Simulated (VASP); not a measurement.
# LaP (Fm-3m) in VASP: a series of runs

Runs on LaP. Level: PBE+D3(BJ). Tasks: single point, relaxation of cell and atoms.

Everything below comes from runs of VASP 6.6.1. Logs are shortened: lines on timing, memory, paths and dates and some standing lists are left out, and cuts for length are marked.

### 1 The cell of the first run

It takes space group Fm-3m (No. 225, cubic). The conventional cell has a = 5.987 Å, b = 5.987 Å, c = 5.987 Å, α = 90.00°, β = 90.00°, γ = 90.00°. La (site symmetry m-3m) has 6 P at 2.99 Å within 3.9 Å. Within 3.9 Å of P (site symmetry m-3m) lie 6 La at 2.99 Å.

### 2 Single point, PBE+D3(BJ)

INCAR

```
PREC = Accurate
ENCUT = 520
EDIFF = 1E-7
ISMEAR = 0
SIGMA = 0.1
LREAL = F
LASPH = T
NELM = 100
ALGO = Fast
ISIF = 2
LWAVE = F
LCHARG = T
GGA = PE
IVDW = 12
LELF = T
LVHAR = T
NBANDS = 15
```

KPOINTS

```
Automatic mesh
0
Gamma
  12 12 12
```

POSCAR

```
LaP
1.0
    0.0000000000      2.9934801216      2.9934801216
    2.9934801216      0.0000000000      2.9934801216
    2.9934801216      2.9934801216      0.0000000000
La P
1 1
Direct
    0.0000000000      0.0000000000      0.0000000000
    0.5000000000      0.5000000000      0.5000000000
```

Potentials or basis: VASP PAW PBE potentials, release 64 (La, P).

On the command line:

```bash
> cat potpaw_PBE.64/La/POTCAR potpaw_PBE.64/P/POTCAR > POTCAR
> mpirun -np 1 vasp_std > vasp.out
```

OUTCAR:

```text
PREC = Accurate
   ENCUT = 520
   EDIFF = 1E-7
   ISMEAR = 0
   LREAL = F
   LASPH = T
   NELM = 100
   ISIF = 2
   GGA = PE
   IVDW = 12
 IVDW          = 12

 ion  position               nearest neighbor table
   1  0.000  0.000  0.000-   2 2.99   2 2.99   2 2.99   2 2.99   2 2.99   2 2.99
   2  0.500  0.500  0.500-   1 2.99   1 2.99   1 2.99   1 2.99   1 2.99   1 2.99

  LATTYP: Found a face centered cubic cell.
 ALAT       =     5.9869602432

  Lattice vectors:

 A1 = (   0.0000000000,   2.9934801216,   2.9934801216)
 A2 = (   2.9934801216,   0.0000000000,   2.9934801216)
 A3 = (   2.9934801216,   2.9934801216,   0.0000000000)

Analysis of symmetry for initial positions (statically):
=====================================================================
 Subroutine PRICEL returns:
 Original cell was already a primitive cell.

 Routine SETGRP: Setting up the symmetry group for a
 face centered cubic supercell.

 Subroutine GETGRP returns: Found 48 space group operations
 (whereof 48 operations were pure point group operations)
 out of a pool of 48 trial point group operations.

The static configuration has the point symmetry O_h .

Analysis of symmetry for dynamics (positions and initial velocities):
=====================================================================
 Subroutine PRICEL returns:
 Original cell was already a primitive cell.

 Routine SETGRP: Setting up the symmetry group for a
 face centered cubic supercell.

 Subroutine GETGRP returns: Found 48 space group operations
 (whereof 48 operations were pure point group operations)
 out of a pool of 48 trial point group operations.

The dynamic configuration has the point symmetry O_h .

 Subroutine INISYM returns: Found 48 space group operations
 (whereof 48 operations are pure point group operations),
 and found     1 'primitive' translations

----------------------------------------------------------------------------------------

                                     Primitive cell

  volume of cell :      53.6487

  direct lattice vectors                    reciprocal lattice vectors
     0.000000000  2.993480122  2.993480122    -0.167029671  0.167029671  0.167029671
     2.993480122  0.000000000  2.993480122     0.167029671 -0.167029671  0.167029671
     2.993480122  2.993480122  0.000000000     0.167029671  0.167029671 -0.167029671

  length of vectors
     4.233420187  4.233420187  4.233420187     0.289303877  0.289303877  0.289303877

  position of ions in fractional coordinates (direct lattice)
     0.000000000  0.000000000  0.000000000
[... 91 lines left out ...]
   EMIN   =  10.00;   EMAX   =-10.00  energy-range for DOS
   EFERMI =   0.00;   METHOD = LEGACY
   ISMEAR =     0;   SIGMA  =   0.10  broadening in eV -4-tet -1-fermi 0-gaus
   EFERMI_NEDOS =   21; number of points for ismear=-14 and -15
   IALGO  =     68    algorithm
   IMIX   =      4    mixing-type and parameters
     AMIX     =   0.40;   BMIX     =  1.00
     AMIX_MAG =   1.60;   BMIX_MAG =  1.00
  volume/ion in A,a.u.               =      26.82       181.02
  Fermi-wavevector in a.u.,A,eV,Ry     =   1.093776  2.066937 16.277279  1.196346
  Thomas-Fermi vector in A             =   2.230068
   LORBIT       =      0    0 simple, 1 ext, 2 COOP (PROOUT), +10 PAW based schemes
   GGA     = PE    functional components
   LHFCALC =     F    Hartree Fock is set to
   AEXX    =    0.0000 exact exchange contribution
   IVDW    =    12    specifies the selected vdW correction
   LEPSILON=     F    determine dielectric tensor
   LRPA    =     F    only Hartree local field effects (RPA)
 non-spin polarized calculation
 RMM-DIIS sequential band-by-band and
 Gauss-broadening in eV      SIGMA  =   0.10
  energy-cutoff  :      520.00
  volume of cell :       53.65
 maximum number of plane-waves:      1464
   NGX = 15   NGY = 15   NGZ = 15

 number of electron      16.0000000 magnetization

 Free energy of the ion-electron system (eV)
  ---------------------------------------------------
  ext. energy  EPLUGINS =         0.00000000
  ---------------------------------------------------
  free energy    TOTEN  =       -13.43959759 eV

  energy without entropy =      -13.43882915  energy(sigma->0) =      -13.43921337

 E-fermi :   6.6572     XC(G=0):  -9.7839

 val. band max:        6.6277696267   @ k =   0.0833   0.0833   0.0000
 cond. band min:       6.7383256616   @ k =   0.0000   0.0000   0.0000
 fundamental gap:      0.1105560349
 Fermi energy:         6.6572499957

 k-point     1 :       0.0000    0.0000    0.0000
  band No.  band energies     occupation
      1     -25.0512      2.00000
      2      -8.5713      2.00000
      3      -8.5713      2.00000
      4      -8.5713      2.00000
      5      -2.5646      2.00000
      6       6.7383      0.25155
      7       6.7383      0.25155
      8       6.7383      0.25155
      9       8.4358      0.00000
     10       8.4358      0.00000
     11       8.4358      0.00000
     12       9.3039      0.00000
     13       9.3041      0.00000
     14       9.3730      0.00000
[... 401 lines left out ...]
      2      -9.2273      2.00000
      3      -8.7436      2.00000
      4      -8.6492      2.00000
      5      -1.2685      2.00000
      6       3.9620      2.00000
      7       5.0936      2.00000
      8       5.2648      2.00000
      9       9.1279      0.00000
     10       9.3939      0.00000
     11       9.4939      0.00000
     12       9.7646      0.00000
     13       9.8086      0.00000
     14       9.9027      0.00000
     15       9.9526      0.00000

 [... further k-points ...]

------------------------ aborting loop because EDIFF is reached ----------------------------------------

 Edisp (eV)   -0.80537

 E8    (eV) :    -0.3934

  FORCE on cell =-STRESS in cart. coord.  units (eV):
  Direction    XX          YY          ZZ          XY          YZ          ZX
  --------------------------------------------------------------------------------------
  -------------------------------------------------------------------------------------
  Total      -0.04918    -0.04918    -0.04918    -0.00000     0.00000    -0.00000
  in kB      -1.46860    -1.46860    -1.46860    -0.00000     0.00000    -0.00000
  external pressure =       -1.47 kB  Pullay stress =        0.00 kB

 VOLUME and BASIS-vectors are now :
 -----------------------------------------------------------------------------
  energy-cutoff  :      520.00
  volume of cell :       53.65
      direct lattice vectors                 reciprocal lattice vectors
     0.000000000  2.993480122  2.993480122    -0.167029671  0.167029671  0.167029671
     2.993480122  0.000000000  2.993480122     0.167029671 -0.167029671  0.167029671
     2.993480122  2.993480122  0.000000000     0.167029671  0.167029671 -0.167029671

 POSITION                                       TOTAL-FORCE (eV/Angst)
 -----------------------------------------------------------------------------------
      0.00000      0.00000      0.00000        -0.000000     -0.000000      0.000000
      2.99348      2.99348      2.99348         0.000000      0.000000      0.000000
 -----------------------------------------------------------------------------------
    total drift:                                0.000000     -0.000000     -0.000000

  FREE ENERGIE OF THE ION-ELECTRON SYSTEM (eV)
  ---------------------------------------------------
  free  energy   TOTEN  =       -14.2449663557 eV

  energy  without entropy=      -14.2441979140  energy(sigma->0) =      -14.24458213
```

Run time: 1.8 min. Hardware: 1 thread of Intel Xeon Platinum 8488C (Sapphire Rapids), shared host; peak memory 0.24 GiB.

Results:

```
Free energy                : -14.2450 eV
Pressure                   : -0.1 GPa
Band gap on the k mesh     : zero (bands 8 and 9 overlap by 0.20 eV)
Dispersion energy per atom : -0.403 eV
```

Caveat: semilocal functionals underestimate gaps, and a narrow one can read as zero; spin-orbit coupling is left out, which moves the levels of the heavy elements.

### 3 Relaxation of cell and atoms, PBE+D3(BJ)

This run uses another cell than the first one, of 27.73 Å³/atom.

INCAR

```
PREC = Accurate
ENCUT = 600
EDIFF = 1E-6
ISMEAR = 0
SIGMA = 0.1
LREAL = False
LASPH = True
NELM = 100
ALGO = Normal
ISIF = 3
LWAVE = False
LCHARG = False
GGA = PE
IVDW = 12
IBRION = 2
NSW = 70
EDIFFG = -0.005
```

KPOINTS

```
regular mesh
0
Gamma
  12 12 12
```

POSCAR

```
LaP
1.0
    0.0000000000      3.0266449196      3.0266449196
    3.0266449196      0.0000000000      3.0266449196
    3.0266449196      3.0266449196      0.0000000000
La P
1 1
Direct
    0.0000000000      0.0000000000      0.0000000000
    0.5000000000      0.5000000000      0.5000000000
```

Potentials or basis: VASP PAW PBE potentials, release 64 (La, P).

On the command line:

```bash
> cat potpaw_PBE.64/La/POTCAR potpaw_PBE.64/P/POTCAR > POTCAR
> mpirun -np 1 vasp_std > vasp.out
```

It took 2.2 min on 1 thread of Intel Xeon Platinum 8488C (Sapphire Rapids), shared host; peak memory 0.28 GiB.

It converged, with:

```
Free energy                           : -14.2459 eV
Relaxed volume                        : 26.78 Å³/atom
Relaxed cell                          : a = 4.231 Å, b = 4.231 Å, c = 4.231 Å, α = 60.00°, β = 60.00°, γ = 60.00°
Space group after relaxing (to 0.1 Å) : Fm-3m (No. 225)
Energy gained by relaxing             : 7.6 meV/atom
Ionic steps                           : 3
Pressure after relaxing               : 0.0 GPa
Band gap on the k mesh                : zero (bands 8 and 9 overlap by 0.20 eV)
Dispersion energy per atom            : -0.403 eV
```

Step by step:
| step | energy change (eV) | largest force (eV/Å) | pressure (GPa) | volume (Å³) |
| --- | --- | --- | --- | --- |
| 1 | 0.0000 | 0.0000 | -2.49 | 55.45 |
| 2 | -0.0049 | 0.0000 | 2.30 | 52.06 |
| 3 | -0.0153 | 0.0000 | 0.01 | 53.55 |

Final structure:
```
La P
1.0
     0.00000    2.99168    2.99168
     2.99168    0.00000    2.99168
     2.99168    2.99168    0.00000
La P
1 1
Direct
  0.00000 0.00000 0.00000
  0.50000 0.50000 0.50000
```

Levels at points of the mesh, in eV from the Fermi level:
```tsv
k point	band 5	band 6	band 7	band 8	band 9	band 10	band 11	band 12
(0.00, 0.00, 0.00)	-9.22	0.08	0.08	0.08	1.78	1.78	1.78	2.65
(0.50, 0.00, 0.00)	-7.66	-3.11	-1.73	-1.73	2.55	2.87	2.87	3.16
(0.50, 0.50, 0.00)	-8.85	-0.88	-0.14	-0.11	-0.11	3.02	3.06	3.14
```

Caveat: semilocal functionals underestimate gaps, and a narrow one can read as zero; spin-orbit coupling is left out, which moves the levels of the heavy elements.

The gap in the log of VASP goes by the Fermi energy; the results here count the filled bands.